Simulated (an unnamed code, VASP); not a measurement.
# GaSb in two plane-wave programs

Wanted: the spread between two codes on one cell, functional and k mesh. The cell is taken from a series of runs on this material, whose earlier steps may have relaxed, scaled, displaced or heated it; both programs get it as it stands.

Calculated with the unnamed code; plane waves, with VASP 6.6.1 beside it; PBEsol.

## Step 1: The starting structure

It takes space group I-4m2 (No. 119, tetragonal). Conventional cell: a = 5.449 Å, b = 5.449 Å, c = 3.078 Å, α = 90.00°, β = 90.00°, γ = 90.00°. Ga has 4 Sb at 2.83 Å and 2 Ga at 3.08 Å nearest. Sb has 4 Ga at 2.83 Å and 2 Sb at 3.08 Å nearest. Farther neighbours are not listed.

## Step 2: VASP: zone-centre phonons, PBEsol

Second derivatives magnify differences that forces hide, and they need a tight electronic threshold.

Lines of VASP's logs that name or quote its potential files are left out.

File INCAR:

```
SYSTEM = GaSb
PREC = Accurate
ENCUT = 500
EDIFF = 1E-08
NELM = 120
ISMEAR = 1
SIGMA = 0.2
LREAL = .FALSE.
ALGO = Normal
GGA = PS
NBANDS = 15
LORBIT = 11
LWAVE = .FALSE.
LCHARG = .FALSE.
ISIF = 2
IBRION = 8
LASPH = .TRUE.
GGA_COMPAT = .FALSE.
KPAR = 2
```

File POSCAR:

```
GaSb
1.0
   -2.7246141328      2.7246141328      1.5388196373
    2.7246141328     -2.7246141328      1.5388196373
    2.7246141328      2.7246141328     -1.5388196373
Ga Sb
1 1
Direct
    0.2500000000      0.7500000000      0.5000000000
    0.0000000000      0.0000000000      0.0000000000
```

File KPOINTS:

```
Automatic mesh
0
Gamma
18 18 18
0 0 0
```

The projector-augmented-wave data sets are Ga_d and Sb (PBE family, release 64).

Started as:

```bash
$ mpirun -np 2 vasp_std
```

Numbers of over 12 decimals in the logs are rounded to 6 here.

The log of the run:

```text
[banner, memory and clock lines left out]
running    2 mpi-ranks, on    1 nodes
 distrk:  each k-point on    1 cores,    2 groups
 distr:  one band on    1 cores,    1 groups

 POSCAR found type information on POSCAR GaSb
 POSCAR found :  2 types and       2 ions
|                                                                             |
|               ----> ADVICE to this user running VASP <----                  |
|                                                                             |
|     You enforced a specific xc type in the INCAR file but a different       |
|     [... a line on the potential file left out ...]
|     I HOPE YOU KNOW WHAT YOU ARE DOING!                                     |
|                                                                             |

 LDA part: xc-table for (Slater+PW92), standard interpolation
 POSCAR, INCAR and KPOINTS ok, starting setup
 FFT: planning ... GRIDC
 FFT: planning ... GRID_SOFT
 FFT: planning ... GRID
 WAVECAR not read
 entering main loop
       N       E                     dE             d eps       ncg     rms          rms(c)
DAV:   1     0.793345691722E+02    0.79335E+02   -0.82024E+03 14407   0.156E+03
DAV:   2    -0.224859449522E+01   -0.81583E+02   -0.79006E+02 16696   0.318E+02
DAV:   3    -0.783338575241E+01   -0.55848E+01   -0.55562E+01 17256   0.648E+01
DAV:   4    -0.792641591256E+01   -0.93030E-01   -0.93010E-01 17903   0.927E+00
DAV:   5    -0.792858410197E+01   -0.21682E-02   -0.21681E-02 18424   0.128E+00    0.258E+00
DAV:   6    -0.789647571492E+01    0.32108E-01   -0.59815E-02 19055   0.453E+00    0.144E+00
DAV:   7    -0.788860090066E+01    0.78748E-02   -0.13355E-02 21385   0.152E+00    0.290E-01
DAV:   8    -0.788808456333E+01    0.51634E-03   -0.16813E-03 19528   0.580E-01    0.336E-02
DAV:   9    -0.788807504660E+01    0.95167E-05   -0.77218E-05 16661   0.778E-02    0.177E-02
DAV:  10    -0.788807490585E+01    0.14075E-06   -0.72258E-06 19390   0.249E-02    0.322E-03
DAV:  11    -0.788807465723E+01    0.24862E-06   -0.10811E-06 19296   0.113E-02    0.168E-03
DAV:  12    -0.788807451708E+01    0.14015E-06   -0.58505E-08 16913   0.175E-03    0.397E-04
DAV:  13    -0.788807448082E+01    0.36259E-07   -0.70349E-09 12415   0.592E-04    0.102E-04
DAV:  14    -0.788807447850E+01    0.23215E-08   -0.66402E-10  9804   0.251E-04
   1 F= -.78880745E+01 E0= -.78879643E+01  d E =-.330490E-03
 Linear response reoptimize wavefunctions to high precision
DAV:   1    -0.788807447931E+01   -0.81036E-09   -0.11870E-10 11225   0.112E-04
DAV:   2    -0.788807447932E+01   -0.10914E-10   -0.30371E-11  8894   0.560E-05
 Linear response DOF=           4
 Linear response progress:
  Degree of freedom:   1/  4
       N       E                     dE             d eps       ncg     rms          rms(c)
RMM:   1    -0.166618250422E+00   -0.16662E+00    0.27954E-02 56795   0.724E+00
RMM:   2    -0.166565076348E+00    0.53174E-04   -0.23444E-02 86942   0.118E+00    0.344E-02
RMM:   3    -0.166518298755E+00    0.46778E-04   -0.30524E-03 92155   0.375E-01    0.231E-02
RMM:   4    -0.166396461684E+00    0.12184E-03   -0.53356E-04 96475   0.137E-01    0.224E-03
RMM:   5    -0.166400793117E+00   -0.43314E-05   -0.67446E-05 97542   0.475E-02    0.185E-03
RMM:   6    -0.166407985219E+00   -0.71921E-05   -0.10536E-05 97118   0.180E-02    0.332E-04
RMM:   7    -0.166407645712E+00    0.33951E-06   -0.26887E-06 97566   0.727E-03    0.259E-04
RMM:   8    -0.166407442031E+00    0.20368E-06   -0.71176E-07 98308   0.310E-03    0.398E-05
RMM:   9    -0.166407668808E+00   -0.22678E-06   -0.18760E-07 96899   0.135E-03    0.228E-05
RMM:  10    -0.166407708835E+00   -0.40028E-07   -0.88151E-08 97831   0.621E-04    0.106E-05
RMM:  11    -0.166407700660E+00    0.81759E-08   -0.44512E-08 98781   0.290E-04    0.156E-06
 first order change of Fermi-energy   0.62550E-05
 force on displaced ion       1 direction 1 :  -3.645   0.000   0.000
 Linear response progress:
  Degree of freedom:   2/  4
       N       E                     dE             d eps       ncg     rms          rms(c)
RMM:   1    -0.158329817998E+00   -0.15833E+00    0.85236E-02 32469   0.740E+00
RMM:   2    -0.158798281968E+00   -0.46846E-03   -0.17783E-02 47333   0.120E+00    0.281E-02
RMM:   3    -0.158932937825E+00   -0.13466E-03   -0.35625E-03 50106   0.449E-01    0.149E-02
RMM:   4    -0.158820923117E+00    0.11201E-03   -0.61418E-04 52267   0.159E-01    0.608E-03
RMM:   5    -0.158808072636E+00    0.12850E-04   -0.80105E-05 53553   0.542E-02    0.226E-03
RMM:   6    -0.158826453834E+00   -0.18381E-04   -0.71299E-06 53410   0.171E-02    0.408E-04
RMM:   7    -0.158830191835E+00   -0.37380E-05   -0.11689E-06 53928   0.654E-03    0.144E-04
RMM:   8    -0.158830982579E+00   -0.79074E-06   -0.28787E-07 53467   0.279E-03    0.309E-05
RMM:   9    -0.158830826084E+00    0.15649E-06   -0.84317E-08 54631   0.127E-03    0.304E-05
RMM:  10    -0.158831166745E+00   -0.34066E-06   -0.26041E-08 54320   0.604E-04    0.953E-06
RMM:  11    -0.158831264405E+00   -0.97660E-07   -0.86740E-09 54881   0.296E-04    0.446E-06
RMM:  12    -0.158831296070E+00   -0.31665E-07   -0.30033E-09 54957   0.150E-04    0.475E-06
RMM:  13    -0.158831396607E+00   -0.10054E-06   -0.16635E-09 53616   0.800E-05    0.164E-06
RMM:  14    -0.158831353290E+00    0.43317E-07   -0.68729E-10 51561   0.437E-05    0.125E-06
RMM:  15    -0.158831362024E+00   -0.87336E-08   -0.28926E-09 39202   0.251E-05    0.100E-06
 first order change of Fermi-energy  -0.92348E-04
 force on displaced ion       1 direction 3 :  -0.000   0.000  -0.550
 Linear response progress:
  Degree of freedom:   3/  4
       N       E                     dE             d eps       ncg     rms          rms(c)
RMM:   1    -0.296131184813E-01   -0.29613E-01    0.18802E-02 93805   0.117E+00
RMM:   2    -0.269365544405E-01    0.26766E-02   -0.27955E-03 86541   0.287E-01    0.439E-02
RMM:   3    -0.269641516848E-01   -0.27597E-04   -0.14365E-04 95861   0.791E-02    0.246E-02
RMM:   4    -0.270052481074E-01   -0.41096E-04   -0.22974E-05 91884   0.323E-02    0.424E-03
RMM:   5    -0.270152953022E-01   -0.10047E-04   -0.25717E-06 95187   0.101E-02    0.186E-03
RMM:   6    -0.270165270340E-01   -0.12317E-05   -0.48600E-07 94402   0.395E-03    0.808E-04
RMM:   7    -0.270161122974E-01    0.41474E-06   -0.75701E-08 93777   0.137E-03    0.151E-04
RMM:   8    -0.270160218104E-01    0.90487E-07   -0.11802E-08 91362   0.481E-04    0.115E-04
RMM:   9    -0.270156693195E-01    0.35249E-06   -0.13288E-09 95277   0.147E-04    0.733E-06
RMM:  10    -0.270156538790E-01    0.15440E-07   -0.27217E-10 94789   0.500E-05    0.120E-05
RMM:  11    -0.270156267256E-01    0.27153E-07   -0.18012E-10 97439   0.172E-05    0.114E-06
RMM:  12    -0.270156273698E-01   -0.64426E-09   -0.13871E-10 76084   0.666E-06    0.806E-07
 first order change of Fermi-energy   0.38506E-05
 force on displaced ion       2 direction 1 :  -3.655   0.000   0.000
 Linear response progress:
  Degree of freedom:   4/  4
       N       E                     dE             d eps       ncg     rms          rms(c)
RMM:   1    -0.165494715518E-01   -0.16549E-01   -0.13977E-02 49383   0.781E-01
RMM:   2    -0.156530282596E-01    0.89644E-03   -0.12313E-03 47595   0.224E-01    0.309E-02
RMM:   3    -0.156286576720E-01    0.24371E-04   -0.84142E-05 52284   0.624E-02    0.180E-02
RMM:   4    -0.155950782897E-01    0.33579E-04   -0.11805E-05 52008   0.236E-02    0.222E-03
RMM:   5    -0.155921894174E-01    0.28889E-05   -0.17292E-06 53699   0.713E-03    0.138E-03
RMM:   6    -0.155906609926E-01    0.15284E-05   -0.18818E-07 52724   0.220E-03    0.464E-04
RMM:   7    -0.155901482362E-01    0.51276E-06   -0.15609E-08 53438   0.614E-04    0.217E-04
RMM:   8    -0.155897946501E-01    0.35359E-06   -0.21448E-09 52290   0.200E-04    0.103E-05
RMM:   9    -0.155897819312E-01    0.12719E-07    0.26119E-11 53480   0.648E-05    0.665E-06
RMM:  10    -0.155897730778E-01    0.88534E-08   -0.86722E-11 52021   0.237E-05    0.204E-06
 first order change of Fermi-energy  -0.12655E-03
 force on displaced ion       2 direction 3 :   0.000  -0.000  -0.535
 Linear response finished
```

Hardware: 2 MPI ranks of AMD EPYC 9R45 (Zen 5), shared host.

From OUTCAR (step 2):

```text
ion  position               nearest neighbor table
   1  0.250  0.750  0.500-   2 2.83   2 2.83   2 2.83   2 2.83
   2  0.000  0.000  0.000-   1 2.83   1 2.83   1 2.83   1 2.83

  LATTYP: Found a body centered tetragonal cell.
 ALAT       =     5.4492282656
 C/A-ratio  =     0.5647844290

 Subroutine GETGRP returns: Found  8 space group operations
 (whereof  8 operations were pure point group operations)

The static configuration has the point symmetry D_2d.

 Found    480 irreducible k-points:

   k-points           NKPTS =    480   k-points in BZ     NKDIM =    480   number of bands    NBANDS=     15

   dimension x,y,z NGX =    30 NGY =   30 NGZ =   30
   dimension x,y,z NGXF=    60 NGYF=   60 NGZF=   60

   ENCUT  =  500.0 eV  36.75 Ry    6.06 a.u.   7.56  7.56  7.56*2*pi/ulx,y,z

   NELECT =      18.0000    total number of electrons

 k-points in reciprocal lattice and weights: Automatic mesh
   0.00000000  0.00000000  0.00000000       0.000
   0.05555556  0.00000000 -0.00000000       0.001
   0.11111111  0.00000000 -0.00000000       0.001
   0.16666667  0.00000000 -0.00000000       0.001
   0.22222222  0.00000000 -0.00000000       0.001
   0.27777778  0.00000000 -0.00000000       0.001
   0.33333333  0.00000000  0.00000000       0.001
   0.38888889  0.00000000 -0.00000000       0.001
   0.44444444  0.00000000 -0.00000000       0.001
[...]
-0.44444444 -0.44444444  0.44444444       0.000
   0.50000000  0.50000000  0.50000000       0.000

 average (electrostatic) potential at core
       1 -63.1481       2 -85.4627

  Total        0.0253738      0.0253738      0.0258557      0.0000000      0.0000000      0.0000000
  in kB        0.8896893      0.8896893      0.9065856      0.0000000      0.0000000      0.0000000
  external PRESSURE =       0.8953214 kB  Pullay stress =       0.0000000 kB

  energy-cutoff  :      500.00
  volume of cell :       45.69
      direct lattice vectors                 reciprocal lattice vectors
    -2.724614133  2.724614133  1.538819637     0.000000000  0.183512224  0.324924369
     2.724614133 -2.724614133  1.538819637     0.183512224  0.000000000  0.324924369
     2.724614133  2.724614133 -1.538819637     0.183512224  0.183512224  0.000000000

 POSITION                                       TOTAL-FORCE (eV/Angst)
 -----------------------------------------------------------------------------------
      2.72461     -0.00000      0.76941        -0.000000      0.000000      0.000000
      0.00000      0.00000      0.00000         0.000000     -0.000000     -0.000000
 -----------------------------------------------------------------------------------
    total drift:                                0.000000     -0.000000      0.000000

 Eigenvectors and eigenvalues of the dynamical matrix
 ----------------------------------------------------

   1 f  =    4.484882 THz    28.179346 2PiTHz  149.599567 cm-1    18.547974 meV
             X         Y         Z           dx          dy          dz
      2.724614 -0.000000  0.769410    -0.797027    0.000000    0.000000
      0.000000  0.000000  0.000000     0.603943    0.000000    0.000000

   2 f  =    4.484882 THz    28.179346 2PiTHz  149.599567 cm-1    18.547974 meV
             X         Y         Z           dx          dy          dz
      2.724614 -0.000000  0.769410     0.000000    0.797027    0.000000
      0.000000  0.000000  0.000000     0.000000   -0.603943   -0.000000

   3 f  =    1.732306 THz    10.884401 2PiTHz   57.783516 cm-1     7.164240 meV
             X         Y         Z           dx          dy          dz
      2.724614 -0.000000  0.769410     0.000000    0.000000   -0.801185
      0.000000  0.000000  0.000000     0.000000    0.000000    0.598417

   4 f/i=    0.002830 THz     0.017783 2PiTHz    0.094407 cm-1     0.011705 meV
             X         Y         Z           dx          dy          dz
      2.724614 -0.000000  0.769410     0.000000   -0.603943    0.000000
      0.000000  0.000000  0.000000     0.000000   -0.797027    0.000000

   5 f/i=    0.002830 THz     0.017783 2PiTHz    0.094407 cm-1     0.011705 meV
             X         Y         Z           dx          dy          dz
      2.724614 -0.000000  0.769410    -0.603943    0.000000    0.000000
      0.000000  0.000000  0.000000    -0.797027    0.000000    0.000000

   6 f/i=    0.010886 THz     0.068402 2PiTHz    0.363133 cm-1     0.045023 meV
             X         Y         Z           dx          dy          dz
      2.724614 -0.000000  0.769410     0.000000    0.000000    0.598417
      0.000000  0.000000  0.000000     0.000000    0.000000    0.801185

 ELASTIC MODULI CONTR FROM IONIC RELAXATION (kBar)
 Direction    XX          YY          ZZ          XY          YZ          ZX
 --------------------------------------------------------------------------------
 XX        -566.9716    566.9716      0.0000      0.0000     -0.0000     -0.0000
 YY         566.9716   -566.9716      0.0000      0.0000      0.0000      0.0000
 ZZ           0.0000      0.0000      0.0000      0.0000      0.0000      0.0000
 XY           0.0000      0.0000      0.0000      0.0000      0.0000      0.0000
 YZ          -0.0000      0.0000      0.0000      0.0000    -37.4771     -0.0000
 ZX          -0.0000      0.0000      0.0000      0.0000     -0.0000    -39.1648
 --------------------------------------------------------------------------------
```

(Part 1 of 2 ends here.)

[Lines on the potential files, build, host, timing and source positions are cut from VASP's logs without a mark.]

[Logs are printed without paths, hosts, clocks, repeated set-up lines and the standing remarks that a program may print on its own settings, such as how far it seeks lower states.]

[Hosts, paths, dates, database ids (printed as entryN), source tags and the programs' standing remarks are cut or masked in the printed files.]

[VASP runs that did not converge can be left out without a line of their own.]
